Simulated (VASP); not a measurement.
# Zn3Ni (I4/mmm) in VASP: relaxation of cell and atoms with PBEsol

Aim: the relaxation of cell and atoms of Zn3Ni with PBEsol.

Program: VASP 6.6.1. These are calculated values, not measurements. Logs are shortened: lines on timing, memory, paths and dates and some standing lists are left out, and cuts for length are marked.

### Step 1. The cell of the first run

The structure is tetragonal, space group I4/mmm (No. 139). The conventional cell has a = 3.613 Å, b = 3.613 Å, c = 7.752 Å, α = 90.00°, β = 90.00°, γ = 90.00°. Zn (site symmetry -4m2) has 8 Zn at 2.55 to 2.65 Å and 4 Ni at 2.65 Å within 3.4 Å. Within 3.4 Å of Zn (site symmetry 4/mmm) lie 4 Ni at 2.55 Å and 8 Zn at 2.65 Å. Ni (site symmetry 4/mmm) has 12 Zn at 2.55 to 2.65 Å within 3.4 Å.

### Step 2. Relaxation of cell and atoms, PBEsol

INCAR

```
SYSTEM = Zn3Ni
PREC = Accurate ; ENCUT = 600
EDIFF = 1E-6 ; ISMEAR = 0
SIGMA = 0.1 ; LREAL = .FALSE.
LASPH = .TRUE. ; NELM = 100
ALGO = Normal ; ISIF = 3
LWAVE = .FALSE. ; LCHARG = .FALSE.
GGA = PS ; IBRION = 2
NSW = 100 ; EDIFFG = -0.01
```

KPOINTS

```
Automatic mesh
0
G
  16 16 16
  0 0 0
```

POSCAR

```
Zn3Ni
1.0
   -1.8065598400      1.8065598400      3.8759997900
    1.8065598400     -1.8065598400      3.8759997900
    1.8065598400      1.8065598400     -3.8759997900
Zn Ni
3 1
Direct
    0.7500000000      0.2500000000      0.5000000000
    0.2500000000      0.7500000000      0.5000000000
    0.5000000000      0.5000000000      0.0000000000
    0.0000000000      0.0000000000      0.0000000000
```

Potentials or basis: VASP PAW PBE potentials, release 64 (Zn, Ni).

Launch:

```console
$ cat potpaw_PBE.64/Zn/POTCAR potpaw_PBE.64/Ni/POTCAR > POTCAR
$ mpirun -np 1 vasp_std > vasp.out
```

OUTCAR:

```text
SYSTEM = Zn3Ni
   PREC = Accurate
   ENCUT = 600
   EDIFF = 1E-6
   ISMEAR = 0
   LREAL = .FALSE.
   LASPH = .TRUE.
   NELM = 100
   ISIF = 3
   GGA = PS
   IBRION = 2
   NSW = 100
   EDIFFG = -0.01

 ion  position               nearest neighbor table
   1  0.750  0.250  0.500-   2 2.55   2 2.55   2 2.55   2 2.55   4 2.65   3 2.65   4 2.65   4 2.65
                             3 2.65   3 2.65   4 2.65   3 2.65
   2  0.250  0.750  0.500-   1 2.55   1 2.55   1 2.55   1 2.55   4 2.65   3 2.65   4 2.65   3 2.65
                             4 2.65   4 2.65   3 2.65   3 2.65
   3  0.500  0.500  0.000-   4 2.55   4 2.55   4 2.55   4 2.55   2 2.65   1 2.65   2 2.65   1 2.65
                             2 2.65   2 2.65   1 2.65   1 2.65
   4  0.000  0.000  0.000-   3 2.55   3 2.55   3 2.55   3 2.55   2 2.65   1 2.65   2 2.65   2 2.65
                             1 2.65   1 2.65   2 2.65   1 2.65

  LATTYP: Found a body centered tetragonal cell.
 ALAT       =     3.6131196800
 C/A-ratio  =     2.1455142001

  Lattice vectors:

 A1 = (  -1.8065598400,   1.8065598400,   3.8759997900)
 A2 = (   1.8065598400,  -1.8065598400,   3.8759997900)
 A3 = (   1.8065598400,   1.8065598400,  -3.8759997900)

Analysis of symmetry for initial positions (statically):
=====================================================================
 Subroutine PRICEL returns:
 Original cell was already a primitive cell.

 Routine SETGRP: Setting up the symmetry group for a
 body centered tetragonal supercell.

 Subroutine GETGRP returns: Found 16 space group operations
 (whereof 16 operations were pure point group operations)
 out of a pool of 16 trial point group operations.

The static configuration has the point symmetry D_4h.

Analysis of symmetry for dynamics (positions and initial velocities):
=====================================================================
 Subroutine PRICEL returns:
 Original cell was already a primitive cell.

 Routine SETGRP: Setting up the symmetry group for a
 body centered tetragonal supercell.

 Subroutine GETGRP returns: Found 16 space group operations
 (whereof 16 operations were pure point group operations)
 out of a pool of 16 trial point group operations.

The dynamic configuration has the point symmetry D_4h.

 Subroutine INISYM returns: Found 16 space group operations
 (whereof 16 operations are pure point group operations),
 and found     1 'primitive' translations

----------------------------------------------------------------------------------------

                                     Primitive cell

  volume of cell :      50.5998

  direct lattice vectors                    reciprocal lattice vectors
    -1.806559840  1.806559840  3.875999790     0.000000000  0.276769133  0.128998975
     1.806559840 -1.806559840  3.875999790     0.276769133  0.000000000  0.128998975
     1.806559840  1.806559840 -3.875999790     0.276769133  0.276769133  0.000000000

  length of vectors
     4.642272211  4.642272211  4.642272211     0.305355348  0.305355348  0.391410661

  position of ions in fractional coordinates (direct lattice)
     0.750000000  0.250000000  0.500000000
     0.250000000  0.750000000  0.500000000
     0.500000000  0.500000000  0.000000000
     0.000000000  0.000000000  0.000000000

  ion indices of the primitive-cell ions
   primitive index   ion index
                 1           1
                 2           2
                 3           3
                 4           4

----------------------------------------------------------------------------------------

 KPOINTS: Automatic mesh

Automatic generation of k-mesh.
 Grid dimensions read from file:
 generate k-points for:   16   16   16

 Generating k-lattice:

  Cartesian coordinates                     Fractional coordinates (reciprocal lattice)
     0.000000000  0.017298071  0.008062436     0.062500000  0.000000000 -0.000000000
     0.017298071  0.000000000  0.008062436     0.000000000  0.062500000 -0.000000000
     0.017298071  0.017298071  0.000000000     0.000000000  0.000000000  0.062500000

  Length of vectors
     0.019084709  0.019084709  0.024463166

  Shift w.r.t. Gamma in fractional coordinates (k-lattice)
     0.000000000  0.000000000  0.000000000

 Subroutine IBZKPT returns following result:
 ===========================================

 Found    349 irreducible k-points:

 Following reciprocal coordinates:
            Coordinates               Weight
  0.000000  0.000000  0.000000      1.000000
  0.062500  0.000000  0.000000      8.000000
  0.125000  0.000000  0.000000      8.000000
  0.187500  0.000000 -0.000000      8.000000
  0.250000  0.000000  0.000000      8.000000
  0.312500  0.000000 -0.000000      8.000000
[... 16 lines left out ...]
 -0.125000  0.062500  0.000000     16.000000
 -0.062500  0.062500  0.000000      4.000000
 [... further k-points ...]
   k-points           NKPTS =    349   k-points in BZ     NKDIM =    349   number of bands    NBANDS=     27
   number of dos      NEDOS =    301   number of ions     NIONS =      4
   total plane-waves  NPLWV =  64000
   dimension x,y,z NGX =    40 NGY =   40 NGZ =   40
   dimension x,y,z NGXF=    80 NGYF=   80 NGZF=   80
   ions per type =               3   1
   NGX,Y,Z   is equivalent  to a cutoff of  14.32, 14.32, 14.32 a.u.
   NGXF,Y,Z  is equivalent  to a cutoff of  28.65, 28.65, 28.65 a.u.
 SYSTEM =  Zn3Ni
   PREC   = accura    normal or accurate (medium, high low for compatibility)
   ISTART =      0    job   : 0-new  1-cont  2-samecut
   ICHARG =      2    charge: 1-file 2-atom 10-const
   ISPIN  =      1    spin polarized calculation?
   LNONCOLLINEAR =      F non collinear calculations
   LSORBIT =      F    spin-orbit coupling
   LASPH  =      T    aspherical Exc in radial PAW
   ENCUT  =  600.0 eV  44.10 Ry    6.64 a.u.   9.27  9.27  9.27*2*pi/ulx,y,z
   NELM   =    100;   NELMIN=  2; NELMDL= -5     # of ELM steps
   EDIFF  = 0.1E-05   stopping-criterion for ELM
   LREAL  =      F    real-space projection
   EDIFFG = -.1E-01   stopping-criterion for IOM
   NSW    =    100    number of steps for IOM
   IBRION =      2    ionic relax: 0-MD 1-quasi-New 2-CG
   NFREE  =      1    steps in history (QN), initial steepest desc. (CG)
   ISIF   =      3    stress and relaxation
   ISYM   =      2    0-nonsym 1-usesym 2-fastsym
   POTIM  = 0.5000    time-step for ionic-motion
   TEBEG  =    0.0;   TEEND  =   0.0 temperature during run
   PSTRESS=    0.0 pullay stress
   NELECT =      46.0000    total number of electrons
   NUPDOWN=      -1.0000    fix difference up-down
   EMIN   =  10.00;   EMAX   =-10.00  energy-range for DOS
   EFERMI =   0.00;   METHOD = LEGACY
   ISMEAR =     0;   SIGMA  =   0.10  broadening in eV -4-tet -1-fermi 0-gaus
   EFERMI_NEDOS =   21; number of points for ismear=-14 and -15
   IALGO  =     38    algorithm
   IMIX   =      4    mixing-type and parameters
     AMIX     =   0.40;   BMIX     =  1.00
     AMIX_MAG =   1.60;   BMIX_MAG =  1.00
  volume/ion in A,a.u.               =      12.65        85.37
  Fermi-wavevector in a.u.,A,eV,Ry     =   1.585908  2.996931 34.220065  2.515104
  Thomas-Fermi vector in A             =   2.685300
   LORBIT       =      0    0 simple, 1 ext, 2 COOP (PROOUT), +10 PAW based schemes
   GGA     = PS    functional components
   LHFCALC =     F    Hartree Fock is set to
   AEXX    =    0.0000 exact exchange contribution
   IVDW    =     0    specifies the selected vdW correction
   LEPSILON=     F    determine dielectric tensor
   LRPA    =     F    only Hartree local field effects (RPA)
 conjugate gradient relaxation of ions
 non-spin polarized calculation
 Gauss-broadening in eV      SIGMA  =   0.10
  energy-cutoff  :      600.00
  volume of cell :       50.60
 maximum number of plane-waves:      1704
 NGX is ok and might be reduce to    40
   NGX = 19   NGY = 19   NGZ = 19

--------------------------------------- Ionic step        1  -------------------------------------------

 number of electron      46.0000007 magnetization

 Free energy of the ion-electron system (eV)
  ---------------------------------------------------
  ext. energy  EPLUGINS =         0.00000000
  ---------------------------------------------------
  free energy    TOTEN  =       -11.62085252 eV

  energy without entropy =      -11.61467369  energy(sigma->0) =      -11.61776311

------------------------ aborting loop because EDIFF is reached ----------------------------------------

  FORCE on cell =-STRESS in cart. coord.  units (eV):
  Direction    XX          YY          ZZ          XY          YZ          ZX
  --------------------------------------------------------------------------------------
  -------------------------------------------------------------------------------------
  Total       -0.5044653     -0.5044653     -0.6071302      0.0000000      0.0000000      0.0000000
  in kB      -15.9732545    -15.9732545    -19.2240109      0.0000000      0.0000000      0.0000000
  external PRESSURE =     -17.0568400 kB  Pullay stress =       0.0000000 kB
[... 137 lines left out ...]
  energy  without entropy=      -11.6181172891  energy(sigma->0) =      -11.62119656

--------------------------------------- Ionic step        5  -------------------------------------------

 number of electron      46.0000004 magnetization

 Free energy of the ion-electron system (eV)
  ---------------------------------------------------
  ext. energy  EPLUGINS =         0.00000000
  ---------------------------------------------------
  free energy    TOTEN  =       -11.62434992 eV

  energy without entropy =      -11.61814341  energy(sigma->0) =      -11.62124666

 E-fermi :   4.8590     XC(G=0): -12.7416

 val. band max:        4.8567792276   @ k =  -0.3125  -0.4375   0.0625
 cond. band min:       4.8677525544   @ k =  -0.1250   0.2500   0.0625
 fundamental gap:      0.0109733268
 Fermi energy:         4.8590276731

 k-point     1 :       0.0000    0.0000    0.0000
  band No.  band energies     occupation
      1      -6.0086      2.00000
      2      -3.4881      2.00000
      3      -3.4672      2.00000
      4      -3.4121      2.00000
      5      -2.9024      2.00000
      6      -2.9024      2.00000
[... 709 lines left out ...]
     26       8.4599      0.00000
     27       8.7260      0.00000

 [... further k-points ...]
[... 5 lines left out ...]
  --------------------------------------------------------------------------------------
  -------------------------------------------------------------------------------------
  Total        0.0356378      0.0356378     -0.0362082      0.0000000     -0.0000000      0.0000000
  in kB        1.1432405      1.1432405     -1.1615378      0.0000000     -0.0000000      0.0000000
  external PRESSURE =       0.3749811 kB  Pullay stress =       0.0000000 kB
[... 19 lines left out ...]
  FREE ENERGIE OF THE ION-ELECTRON SYSTEM (eV)
  ---------------------------------------------------
  free  energy   TOTEN  =       -11.6243499205 eV

  energy  without entropy=      -11.6181434072  energy(sigma->0) =      -11.62124666

 reached required accuracy - stopping structural energy minimisation
```

It took 25 min on 1 thread of Intel Xeon 6975P-C (Granite Rapids), shared host; peak memory 0.66 GiB.

Results:

```
Free energy                           : -11.6243 eV
Relaxed volume                        : 12.49 Å³/atom
Relaxed cell                          : a = 4.619 Å, b = 4.619 Å, c = 4.619 Å, α = 134.13°, β = 134.13°, γ = 66.89°
Space group after relaxing (to 0.1 Å) : I4/mmm (No. 139)
Energy gained by relaxing             : 0.9 meV/atom
Ionic steps                           : 5
Pressure after relaxing               : 0.0 GPa
Band gap on the k mesh                : zero (bands 23 and 24 overlap by 4.16 eV)
```

Step by step:
```
step  energy change (eV)  largest force (eV/Å)  pressure (GPa)  volume (Å³)
   1              0.0000                0.0000           -1.71        50.60
   2             -0.0025                0.0000            0.92        49.62
   3             -0.0034                0.0000           -0.01        49.96
   4             -0.0034                0.0000            0.07        49.95
   5             -0.0035                0.0000            0.04        49.94
```

Final structure:
```
Zn Ni
1.0
    -1.79998    1.79998    3.85380
     1.79998   -1.79998    3.85380
     1.79998    1.79998   -3.85380
Zn Ni
3 1
Direct
  0.75000 0.25000 0.50000
  0.25000 0.75000 0.50000
  0.50000 0.50000 0.00000
  0.00000 0.00000 0.00000
```

Caveat: the PAW data sets were made with another functional, which shifts forces and pressure a little. Spin polarisation is off, so any magnetic state and its effect on volume and gap are missing.
